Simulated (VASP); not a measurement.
# LaNi3Rh2 (Cmmm) in VASP: single point with PBEsol

Aim: the single point of LaNi3Rh2 with PBEsol.

Everything below comes from runs of VASP 6.6.1. Logs are shortened: lines on timing, memory, paths and dates and some standing lists are left out, and cuts for length are marked.

## (1) The cell of the first run

Symmetry: Cmmm, No. 65, orthorhombic system. Conventional cell: a = 5.245 Å, b = 8.621 Å, c = 3.967 Å, α = 90.00°, β = 90.00°, γ = 90.00°. Within 4.0 Å of La (site symmetry mmm) lie 10 Ni at 2.95 to 3.29 Å and 8 Rh at 3.21 Å and 2 La at 3.97 Å. Within 3.2 Å of Ni (site symmetry m2m) lie 5 Ni at 2.40 to 3.08 Å and 4 Rh at 2.51 Å and 3 La at 2.95 to 2.97 Å. Within 3.3 Å of Ni (site symmetry mmm) lie 4 Ni at 2.40 Å and 4 Rh at 2.52 Å and 4 La at 3.29 Å. Within 3.3 Å of Rh (site symmetry 2/m) lie 6 Ni at 2.51 to 2.52 Å and 2 Rh at 2.62 Å and 4 La at 3.21 Å.

## (2) Single point, PBEsol

The input, INCAR:

```
PREC = Accurate
ENCUT = 520
EDIFF = 1E-6
ISMEAR = 0
SIGMA = 0.05
LREAL = False
LASPH = True
NELM = 100
ALGO = Fast
ISIF = 2
LWAVE = False
LCHARG = True
GGA = PS
LELF = True
LVHAR = True
NBANDS = 44
```

The input, KPOINTS:

```
Automatic mesh
0
Gamma
  8 8 8
```

The input, POSCAR:

```
LaNi3Rh2
1.0
    2.6225231781     -4.3103146041      0.0000000000
    2.6225231781      4.3103146041      0.0000000000
    0.0000000000      0.0000000000      3.9672281047
La Ni Rh
1 3 2
Direct
    0.5000000000      0.5000000000      0.0000000000
    0.1560039223      0.8439960777      0.0000000000
    0.8439960777      0.1560039223      0.0000000000
    0.0000000000      0.0000000000      0.5000000000
    0.0000000000      0.5000000000      0.5000000000
    0.5000000000      0.0000000000      0.5000000000
```

Potentials or basis: VASP PAW PBE potentials, release 64 (La, Ni, Rh_pv).

Command:

```console
$ cat potpaw_PBE.64/La/POTCAR potpaw_PBE.64/Ni/POTCAR potpaw_PBE.64/Rh_pv/POTCAR > POTCAR
$ mpirun -np 1 vasp_std > vasp.out
```

OUTCAR:

```text
PREC = Accurate
   ENCUT = 520
   EDIFF = 1E-6
   ISMEAR = 0
   LREAL = False
   LASPH = True
   NELM = 100
   ISIF = 2
   GGA = PS

 ion  position               nearest neighbor table
   1  0.500  0.500  0.000-   2 2.95   3 2.95   2 2.95   3 2.95   2 2.97   3 2.97   5 3.21   6 3.21
                             5 3.21   6 3.21   6 3.21   6 3.21   5 3.21   5 3.21   4 3.29   4 3.29
   2  0.156  0.844  0.000-   4 2.40   4 2.40   6 2.51   5 2.51   5 2.51   6 2.51   3 2.69   1 2.95
                             1 2.95   1 2.97   3 3.08   3 3.08
   3  0.844  0.156  0.000-   4 2.40   4 2.40   6 2.51   5 2.51   5 2.51   6 2.51   2 2.69   1 2.95
                             1 2.95   1 2.97   2 3.08   2 3.08
   4  0.000  0.000  0.500-   2 2.40   3 2.40   2 2.40   3 2.40   5 2.52   6 2.52   5 2.52   6 2.52
                             1 3.29   1 3.29   1 3.29   1 3.29
   5  0.000  0.500  0.500-   2 2.51   3 2.51   2 2.51   3 2.51   4 2.52   4 2.52   6 2.62   6 2.62
                             1 3.21   1 3.21   1 3.21   1 3.21
   6  0.500  0.000  0.500-   2 2.51   3 2.51   2 2.51   3 2.51   4 2.52   4 2.52   5 2.62   5 2.62
                             1 3.21   1 3.21   1 3.21   1 3.21

  LATTYP: Found a base centered orthorhombic cell.
 ALAT       =     5.2450463562
 B/A-ratio  =     1.6435754086
 C/A-ratio  =     0.7563761758

  Lattice vectors:

 A1 = (   2.6225231781,  -4.3103146041,   0.0000000000)
 A2 = (   2.6225231781,   4.3103146041,   0.0000000000)
 A3 = (   0.0000000000,   0.0000000000,   3.9672281047)

Analysis of symmetry for initial positions (statically):
=====================================================================
 Subroutine PRICEL returns:
 Original cell was already a primitive cell.

 Routine SETGRP: Setting up the symmetry group for a
 base centered orthorhombic supercell.

 Subroutine GETGRP returns: Found  8 space group operations
 (whereof  8 operations were pure point group operations)
 out of a pool of  8 trial point group operations.

The static configuration has the point symmetry D_2h.

Analysis of symmetry for dynamics (positions and initial velocities):
=====================================================================
 Subroutine PRICEL returns:
 Original cell was already a primitive cell.

 Routine SETGRP: Setting up the symmetry group for a
 base centered orthorhombic supercell.

 Subroutine GETGRP returns: Found  8 space group operations
 (whereof  8 operations were pure point group operations)
 out of a pool of  8 trial point group operations.

The dynamic configuration has the point symmetry D_2h.

 Subroutine INISYM returns: Found  8 space group operations
 (whereof  8 operations are pure point group operations),
 and found     1 'primitive' translations
[... 105 lines left out ...]
   EDIFFG = 0.1E-04   stopping-criterion for IOM
   NSW    =      0    number of steps for IOM
   IBRION =     -1    ionic relax: 0-MD 1-quasi-New 2-CG
   NFREE  =      0    steps in history (QN), initial steepest desc. (CG)
   ISIF   =      2    stress and relaxation
   ISYM   =      2    0-nonsym 1-usesym 2-fastsym
   POTIM  = 0.5000    time-step for ionic-motion
   TEBEG  =    0.0;   TEEND  =   0.0 temperature during run
   PSTRESS=    0.0 pullay stress
   NELECT =      71.0000    total number of electrons
   NUPDOWN=      -1.0000    fix difference up-down
   EMIN   =  10.00;   EMAX   =-10.00  energy-range for DOS
   EFERMI =   0.00;   METHOD = LEGACY
   ISMEAR =     0;   SIGMA  =   0.05  broadening in eV -4-tet -1-fermi 0-gaus
   EFERMI_NEDOS =   21; number of points for ismear=-14 and -15
   IALGO  =     68    algorithm
   IMIX   =      4    mixing-type and parameters
     AMIX     =   0.40;   BMIX     =  1.00
     AMIX_MAG =   1.60;   BMIX_MAG =  1.00
  volume/ion in A,a.u.               =      14.95       100.88
  Fermi-wavevector in a.u.,A,eV,Ry     =   1.514418  2.861835 31.204447  2.293462
  Thomas-Fermi vector in A             =   2.624078
   LORBIT       =      0    0 simple, 1 ext, 2 COOP (PROOUT), +10 PAW based schemes
   GGA     = PS    functional components
   LHFCALC =     F    Hartree Fock is set to
   AEXX    =    0.0000 exact exchange contribution
   IVDW    =     0    specifies the selected vdW correction
   LEPSILON=     F    determine dielectric tensor
   LRPA    =     F    only Hartree local field effects (RPA)
 non-spin polarized calculation
 RMM-DIIS sequential band-by-band and
 Gauss-broadening in eV      SIGMA  =   0.05
  energy-cutoff  :      520.00
  volume of cell :       89.69
 maximum number of plane-waves:      2438
 NGX is ok and might be reduce to    40
   NGX = 19   NGY = 19   NGZ = 15

 number of electron      70.9999971 magnetization

 Free energy of the ion-electron system (eV)
  ---------------------------------------------------
  ext. energy  EPLUGINS =         0.00000000
  ---------------------------------------------------
  free energy    TOTEN  =       -41.97320338 eV

  energy without entropy =      -41.96288727  energy(sigma->0) =      -41.96804533

 E-fermi :   9.8734     XC(G=0): -12.7370

 val. band max:        9.8696184811   @ k =  -0.3750   0.3750   0.3750
 cond. band min:       9.8747004681   @ k =   0.5000   0.2500   0.3750
 fundamental gap:      0.0050819870
 Fermi energy:         9.8733677804

 k-point     1 :       0.0000    0.0000    0.0000
  band No.  band energies     occupation
      1     -36.5357      2.00000
      2     -36.2091      2.00000
      3     -36.1568      2.00000
      4     -36.1381      2.00000
      5     -36.0419      2.00000
      6     -35.8827      2.00000
[... 1117 lines left out ...]
     43      13.3556      0.00000
     44      13.3968      0.00000

 [... further k-points ...]
[... 5 lines left out ...]
  --------------------------------------------------------------------------------------
  -------------------------------------------------------------------------------------
  Total       -0.1753116     -0.1095195     -0.0536613      0.0000000      0.0000000      0.0000000
  in kB       -3.1316689     -1.9563951     -0.9585761      0.0000000      0.0000000      0.0000000
  external PRESSURE =      -2.0155467 kB  Pullay stress =       0.0000000 kB

 VOLUME and BASIS-vectors are now :
 -----------------------------------------------------------------------------
  energy-cutoff  :      520.00
  volume of cell :       89.69
      direct lattice vectors                 reciprocal lattice vectors
     2.622523178 -4.310314604  0.000000000     0.190656084 -0.116000813  0.000000000
     2.622523178  4.310314604  0.000000000     0.190656084  0.116000813  0.000000000
     0.000000000  0.000000000  3.967228105     0.000000000  0.000000000  0.252065163

 POSITION                                       TOTAL-FORCE (eV/Angst)
 -----------------------------------------------------------------------------------
      2.62252      0.00000      0.00000        -0.000000      0.000000     -0.000000
      2.62252      2.96546      0.00000         0.000000     -0.009150      0.000000
      2.62252     -2.96546      0.00000         0.000000      0.009150     -0.000000
      0.00000      0.00000      1.98361         0.000000      0.000000     -0.000000
      1.31126      2.15516      1.98361         0.000000      0.000000     -0.000000
      1.31126     -2.15516      1.98361         0.000000      0.000000     -0.000000
 -----------------------------------------------------------------------------------
    total drift:                                0.000000      0.000000     -0.000000

  FREE ENERGIE OF THE ION-ELECTRON SYSTEM (eV)
  ---------------------------------------------------
  free  energy   TOTEN  =       -41.9732033816 eV

  energy  without entropy=      -41.9628872719  energy(sigma->0) =      -41.96804533
```

Run time: 15 min. Hardware: 1 thread of Intel Xeon Platinum 8488C (Sapphire Rapids), shared host; peak memory 0.53 GiB.

Results:

```
Free energy            : -41.9732 eV
Pressure               : -0.2 GPa
Largest force          : 0.009 eV/Å
Band gap on the k mesh : zero (an odd number of electrons rules out a gap without spin polarisation)
```

Forces in eV/Å, atoms in the order of the input:
```
La   0.000  0.000  0.000
Ni   0.000 -0.009  0.000
Ni   0.000  0.009  0.000
Ni   0.000  0.000  0.000
Rh   0.000  0.000  0.000
Rh   0.000  0.000  0.000
```

Caveat: the PAW data sets were made with another functional, which shifts forces and pressure a little; spin-orbit coupling is left out, which moves the levels of the heavy elements. Spin polarisation is off, so any magnetic state and its effect on volume and gap are missing.
